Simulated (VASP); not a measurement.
# KVF3 (Pm-3m) in VASP: a series of runs

KVF3 is run at these levels: r2SCAN; tasks: single point.

Everything below comes from runs of VASP 6.6.1. Logs are shortened: lines on timing, memory, paths and dates and some standing lists are left out, and cuts for length are marked.

## (1) The cell of the first run

Symmetry: Pm-3m, No. 221, cubic system. Conventional cell: a = 4.168 Å, b = 4.168 Å, c = 4.168 Å, α = 90.00°, β = 90.00°, γ = 90.00°. K (site symmetry m-3m) has 12 F at 2.95 Å and 8 V at 3.61 Å within 3.9 Å. Within 2.8 Å of V (site symmetry m-3m) lie 6 F at 2.08 Å. F (site symmetry 4/mmm) has 2 V at 2.08 Å within 2.8 Å.

## (2) Single point, r2SCAN, collinear spin, ferromagnetic start (14.48 Å³/atom)

File POSCAR:

```
KVF3
1.0
    4.1679794220      0.0000000000      0.0000000000
    0.0000000000      4.1679794220      0.0000000000
    0.0000000000      0.0000000000      4.1679794220
K V F
1 1 3
Direct
    0.0000000000      0.0000000000      0.0000000000
    0.5000000000      0.5000000000      0.5000000000
    0.5000000000      0.5000000000      0.0000000000
    0.0000000000      0.5000000000      0.5000000000
    0.5000000000      0.0000000000      0.5000000000
```

File INCAR.step1:

```
SYSTEM = KVF3
  PREC = Accurate
  ENCUT = 520
  ISMEAR = 0
  SIGMA = 0.02
  LREAL = .FALSE.
  LASPH = .TRUE.
  NELM = 150
  ISPIN = 2
  MAGMOM = 0 2.48 0 0 0
  LMAXMIX = 4
  NBANDS = 34
  GGA = PE
  ALGO = Normal
  EDIFF = 1E-4
  LWAVE = .TRUE.
  LCHARG = .FALSE.
```

File INCAR.step2:

```
SYSTEM = KVF3
  PREC = Accurate
  ENCUT = 520
  EDIFF = 1E-6
  ISMEAR = 0
  SIGMA = 0.02
  LREAL = .FALSE.
  LASPH = .TRUE.
  NELM = 150
  ALGO = Normal
  ISIF = 2
  LWAVE = .FALSE.
  LCHARG = .TRUE.
  ISPIN = 2
  MAGMOM = 0 2.48 0 0 0
  LORBIT = 11
  LMAXMIX = 4
  METAGGA = R2SCAN
  LMIXTAU = .TRUE.
  LELF = .TRUE.
  LVHAR = .TRUE.
  NBANDS = 34
  ISTART = 1
```

File KPOINTS:

```
regular mesh
0
G
  8 8 8
  0 0 0
```

Potentials or basis: VASP PAW PBE potentials, release 64 (K_sv, V_sv, F).

The run is started by

```
> cat potpaw_PBE.64/K_sv/POTCAR potpaw_PBE.64/V_sv/POTCAR potpaw_PBE.64/F/POTCAR > POTCAR
> cp INCAR.step1 INCAR
> mpirun -np 1 vasp_std > vasp.out
> cp INCAR.step2 INCAR
> mpirun -np 1 vasp_std > vasp.out
```

OUTCAR:

```text
SYSTEM = KVF3
   PREC = Accurate
   ENCUT = 520
   EDIFF = 1E-6
   ISMEAR = 0
   LREAL = .FALSE.
   LASPH = .TRUE.
   NELM = 150
   ISIF = 2
   ISPIN = 2
   LORBIT = 11
   METAGGA = R2SCAN
   ISTART = 1

 ion  position               nearest neighbor table
   1  0.000  0.000  0.000-
   2  0.500  0.500  0.500-   3 2.08   4 2.08   5 2.08   3 2.08   5 2.08   4 2.08
   3  0.500  0.500  0.000-   2 2.08   2 2.08
   4  0.000  0.500  0.500-   2 2.08   2 2.08
   5  0.500  0.000  0.500-   2 2.08   2 2.08

  LATTYP: Found a simple cubic cell.
 ALAT       =     4.1679794220

  Lattice vectors:

 A1 = (   4.1679794220,   0.0000000000,   0.0000000000)
 A2 = (   0.0000000000,   4.1679794220,   0.0000000000)
 A3 = (   0.0000000000,   0.0000000000,   4.1679794220)

Analysis of symmetry for initial positions (statically):
=====================================================================
 Subroutine PRICEL returns:
 Original cell was already a primitive cell.

 Routine SETGRP: Setting up the symmetry group for a
 simple cubic supercell.

 Subroutine GETGRP returns: Found 48 space group operations
 (whereof 48 operations were pure point group operations)
 out of a pool of 48 trial point group operations.

The static configuration has the point symmetry O_h .

Analysis of symmetry for dynamics (positions and initial velocities):
=====================================================================
 Subroutine PRICEL returns:
 Original cell was already a primitive cell.

 Routine SETGRP: Setting up the symmetry group for a
 simple cubic supercell.

 Subroutine GETGRP returns: Found 48 space group operations
 (whereof 48 operations were pure point group operations)
 out of a pool of 48 trial point group operations.

The dynamic configuration has the point symmetry O_h .

Analysis of structural, dynamic, and magnetic symmetry:
=====================================================================
 Subroutine PRICEL returns:
 Original cell was already a primitive cell.

 Routine SETGRP: Setting up the symmetry group for a
 simple cubic supercell.

 Subroutine GETGRP returns: Found 48 space group operations
 (whereof 48 operations were pure point group operations)
 out of a pool of 48 trial point group operations.

The overall configuration has the point symmetry O_h .

 Subroutine INISYM returns: Found 48 space group operations
 (whereof 48 operations are pure point group operations),
 and found     1 'primitive' translations

----------------------------------------------------------------------------------------

                                     Primitive cell

  volume of cell :      72.4064

  direct lattice vectors                    reciprocal lattice vectors
     4.167979422  0.000000000  0.000000000     0.239924409  0.000000000  0.000000000
     0.000000000  4.167979422  0.000000000     0.000000000  0.239924409  0.000000000
     0.000000000  0.000000000  4.167979422     0.000000000  0.000000000  0.239924409

  length of vectors
     4.167979422  4.167979422  4.167979422     0.239924409  0.239924409  0.239924409

  position of ions in fractional coordinates (direct lattice)
     0.000000000  0.000000000  0.000000000
     0.500000000  0.500000000  0.500000000
     0.500000000  0.500000000  0.000000000
     0.000000000  0.500000000  0.500000000
     0.500000000  0.000000000  0.500000000

  ion indices of the primitive-cell ions
   primitive index   ion index
                 1           1
                 2           2
                 3           3
                 4           4
                 5           5

----------------------------------------------------------------------------------------

 KPOINTS: regular mesh

Automatic generation of k-mesh.
 Grid dimensions read from file:
 generate k-points for:    8    8    8

 Generating k-lattice:

  Cartesian coordinates                     Fractional coordinates (reciprocal lattice)
     0.029990551  0.000000000  0.000000000     0.125000000  0.000000000  0.000000000
     0.000000000  0.029990551  0.000000000     0.000000000  0.125000000  0.000000000
     0.000000000  0.000000000  0.029990551     0.000000000  0.000000000  0.125000000

  Length of vectors
     0.029990551  0.029990551  0.029990551

  Shift w.r.t. Gamma in fractional coordinates (k-lattice)
     0.000000000  0.000000000  0.000000000

 Subroutine IBZKPT returns following result:
 ===========================================

 Found     35 irreducible k-points:

 Following reciprocal coordinates:
            Coordinates               Weight
  0.000000  0.000000  0.000000      1.000000
  0.125000  0.000000  0.000000      6.000000
  0.250000  0.000000  0.000000      6.000000
  0.375000  0.000000  0.000000      6.000000
  0.500000  0.000000  0.000000      3.000000
  0.125000  0.125000  0.000000     12.000000
[... 16 lines left out ...]
  0.375000  0.375000  0.125000     24.000000
  0.500000  0.375000  0.125000     24.000000
 [... further k-points ...]
   k-points           NKPTS =     35   k-points in BZ     NKDIM =     35   number of bands    NBANDS=     34
   number of dos      NEDOS =    301   number of ions     NIONS =      5
   total plane-waves  NPLWV =  32768
   dimension x,y,z NGX =    32 NGY =   32 NGZ =   32
   dimension x,y,z NGXF=    64 NGYF=   64 NGZF=   64
   ions per type =               1   1   3
   NGX,Y,Z   is equivalent  to a cutoff of  12.76, 12.76, 12.76 a.u.
   NGXF,Y,Z  is equivalent  to a cutoff of  25.53, 25.53, 25.53 a.u.
 SYSTEM =  KVF3
   PREC   = accura    normal or accurate (medium, high low for compatibility)
   ISTART =      1    job   : 0-new  1-cont  2-samecut
   ICHARG =      0    charge: 1-file 2-atom 10-const
   ISPIN  =      2    spin polarized calculation?
   LNONCOLLINEAR =      F non collinear calculations
   LSORBIT =      F    spin-orbit coupling
   LASPH  =      T    aspherical Exc in radial PAW
   ENCUT  =  520.0 eV  38.22 Ry    6.18 a.u.   7.75  7.75  7.75*2*pi/ulx,y,z
   NELM   =    150;   NELMIN=  2; NELMDL=  0     # of ELM steps
   EDIFF  = 0.1E-05   stopping-criterion for ELM
   LREAL  =      F    real-space projection
   EDIFFG = 0.1E-04   stopping-criterion for IOM
   NSW    =      0    number of steps for IOM
   IBRION =     -1    ionic relax: 0-MD 1-quasi-New 2-CG
   NFREE  =      0    steps in history (QN), initial steepest desc. (CG)
   ISIF   =      2    stress and relaxation
   ISYM   =      2    0-nonsym 1-usesym 2-fastsym
   POTIM  = 0.5000    time-step for ionic-motion
   TEBEG  =    0.0;   TEEND  =   0.0 temperature during run
   PSTRESS=    0.0 pullay stress
   NELECT =      43.0000    total number of electrons
   NUPDOWN=      -1.0000    fix difference up-down
   EMIN   =  10.00;   EMAX   =-10.00  energy-range for DOS
   EFERMI =   0.00;   METHOD = LEGACY
   ISMEAR =     0;   SIGMA  =   0.02  broadening in eV -4-tet -1-fermi 0-gaus
   EFERMI_NEDOS =   21; number of points for ismear=-14 and -15
   IALGO  =     38    algorithm
   IMIX   =      4    mixing-type and parameters
     AMIX     =   0.40;   BMIX     =  1.00
     AMIX_MAG =   1.60;   BMIX_MAG =  1.00
  volume/ion in A,a.u.               =      14.48        97.72
  Fermi-wavevector in a.u.,A,eV,Ry     =   1.376064  2.600385 25.763355  1.893553
  Thomas-Fermi vector in A             =   2.501343
   LORBIT       =     11    0 simple, 1 ext, 2 COOP (PROOUT), +10 PAW based schemes
   METAGGA = R2SCAN    functional components
   LHFCALC =     F    Hartree Fock is set to
   AEXX    =    0.0000 exact exchange contribution
   IVDW    =     0    specifies the selected vdW correction
   LEPSILON=     F    determine dielectric tensor
   LRPA    =     F    only Hartree local field effects (RPA)
 spin polarized calculation
 Gauss-broadening in eV      SIGMA  =   0.02
  energy-cutoff  :      520.00
  volume of cell :       72.41
 maximum number of plane-waves:      1980
 NGX is ok and might be reduce to    32
   NGX = 15   NGY = 15   NGZ = 15

 number of electron      42.9999995 magnetization       2.9999993

 Free energy of the ion-electron system (eV)
  ---------------------------------------------------
  ext. energy  EPLUGINS =         0.00000000
  ---------------------------------------------------
  free energy    TOTEN  =       -44.84008807 eV

  energy without entropy =      -44.84008807  energy(sigma->0) =      -44.84008807

 E-fermi :   4.0202     XC(G=0): -10.1010

 val. band max:        3.9256849668   @ k =   0.5000   0.5000   0.5000
 cond. band min:       5.5048003782   @ k =   0.0000   0.0000   0.0000
 fundamental gap:      1.5791154114
 Fermi energy:         4.0201750142

 spin component 1

 k-point     1 :       0.0000    0.0000    0.0000
  band No.  band energies     occupation
      1     -63.3092      1.00000
      2     -36.2169      1.00000
      3     -36.2168      1.00000
      4     -36.2165      1.00000
      5     -28.8369      1.00000
      6     -22.9794      1.00000
[... 25 lines left out ...]
     32      13.7087      0.00000
     33      14.8171      0.00000

 k-point     2 :       0.1250    0.0000    0.0000
  band No.  band energies     occupation
      1     -63.3091      1.00000
      2     -36.2213      1.00000
      3     -36.2167      1.00000
      4     -36.2164      1.00000
      5     -28.8350      1.00000
      6     -22.9624      1.00000
[... 25 lines left out ...]
     32      13.3311      0.00000
     33      14.9614      0.00000
[... 754 lines left out ...]
     32      13.1081      0.00000
     33      13.1753      0.00000

 k-point    24 :       0.5000    0.3750    0.1250
  band No.  band energies     occupation
      1     -63.3085      1.00000
      2     -36.2463      1.00000
      3     -36.2415      1.00000
      4     -36.2201      1.00000
      5     -28.8145      1.00000
      6     -22.7387      1.00000
[... 25 lines left out ...]
     32      12.6008      0.00000
     33      13.2732      0.00000

 [... further k-points ...]

 spin component 2

 k-point     1 :       0.0000    0.0000    0.0000
  band No.  band energies     occupation
      1     -60.1588      1.00000
      2     -33.0043      1.00000
      3     -33.0042      1.00000
      4     -33.0042      1.00000
      5     -28.8357      1.00000
      6     -22.9085      1.00000
[... 25 lines left out ...]
     32      15.2533      0.00000
     33      15.4057      0.00000

 k-point     2 :       0.1250    0.0000    0.0000
  band No.  band energies     occupation
      1     -60.1587      1.00000
      2     -33.0122      1.00000
      3     -33.0042      1.00000
      4     -33.0041      1.00000
      5     -28.8337      1.00000
      6     -22.8905      1.00000
[... 25 lines left out ...]
     32      14.4241      0.00000
     33      15.5574      0.00000
[... 754 lines left out ...]
     32      13.3471      0.00000
     33      13.6382      0.00000

 k-point    24 :       0.5000    0.3750    0.1250
  band No.  band energies     occupation
      1     -60.1578      1.00000
      2     -33.0572      1.00000
      3     -33.0492      1.00000
      4     -33.0108      1.00000
      5     -28.8133      1.00000
      6     -22.6678      1.00000
[... 25 lines left out ...]
     32      12.6945      0.00000
     33      13.6066      0.00000

 [... further k-points ...]

 [bands above 33 left out]

------------------------ aborting loop because EDIFF is reached ----------------------------------------

  FORCE on cell =-STRESS in cart. coord.  units (eV):
  Direction    XX          YY          ZZ          XY          YZ          ZX
  --------------------------------------------------------------------------------------
  -------------------------------------------------------------------------------------
  Total       -0.8748671     -0.8748671     -0.8748671     -0.0000000      0.0000000      0.0000000
  in kB      -19.3586900    -19.3586900    -19.3586900     -0.0000000      0.0000000      0.0000000
  external PRESSURE =     -19.3586900 kB  Pullay stress =       0.0000000 kB

 VOLUME and BASIS-vectors are now :
 -----------------------------------------------------------------------------
  energy-cutoff  :      520.00
  volume of cell :       72.41
      direct lattice vectors                 reciprocal lattice vectors
     4.167979422  0.000000000  0.000000000     0.239924409  0.000000000  0.000000000
     0.000000000  4.167979422  0.000000000     0.000000000  0.239924409  0.000000000
     0.000000000  0.000000000  4.167979422     0.000000000  0.000000000  0.239924409

 POSITION                                       TOTAL-FORCE (eV/Angst)
 -----------------------------------------------------------------------------------
      0.00000      0.00000      0.00000         0.000000      0.000000      0.000000
      2.08399      2.08399      2.08399         0.000000      0.000000      0.000000
      2.08399      2.08399      0.00000         0.000000      0.000000      0.000000
      0.00000      2.08399      2.08399         0.000000      0.000000      0.000000
      2.08399      0.00000      2.08399         0.000000      0.000000      0.000000
 -----------------------------------------------------------------------------------
    total drift:                                0.000000     -0.000000     -0.000000

  FREE ENERGIE OF THE ION-ELECTRON SYSTEM (eV)
  ---------------------------------------------------
  free  energy   TOTEN  =       -44.8400880716 eV

  energy  without entropy=      -44.8400880716  energy(sigma->0) =      -44.84008807

 total charge

# of ion       s       p       d       tot
------------------------------------------
    1        1.954   5.676   0.018   7.648
    2        2.118   6.106   3.112  11.337
    3        1.733   4.405   0.000   6.138
    4        1.733   4.405   0.000   6.138
    5        1.733   4.405   0.000   6.138
--------------------------------------------------
tot          9.272  24.996   3.131  37.399

 magnetization (x)

# of ion       s       p       d       tot
------------------------------------------
    1       -0.000  -0.000   0.002   0.001
    2        0.013   0.011   2.674   2.698
    3        0.000   0.023   0.000   0.024
    4        0.000   0.023   0.000   0.024
    5        0.000   0.023   0.000   0.024
--------------------------------------------------
tot          0.014   0.081   2.676   2.770
```

Wall time 9.8 min (1 thread of Oxide Virtual Turin-like, shared host); peak memory 0.27 GiB.

What came out:

```
Free energy                                           : -44.8401 eV
Pressure                                              : -1.9 GPa
Band gap on the k mesh                                : 1.58 eV (least direct gap 2.36 eV)
Net moment                                            : 3.00 μB per cell
Site moments                                          : K +0.00; V +2.70; F +0.02 μB
Valence electrons inside the program's atomic spheres : K 7.65; V 11.34; F 6.14
```

Caveat: the PAW data sets were made with another functional, which shifts forces and pressure a little. r2SCAN opens gaps a little over a GGA but as a rule still falls short of measured ones.

(Part 1 of 2 ends here.)
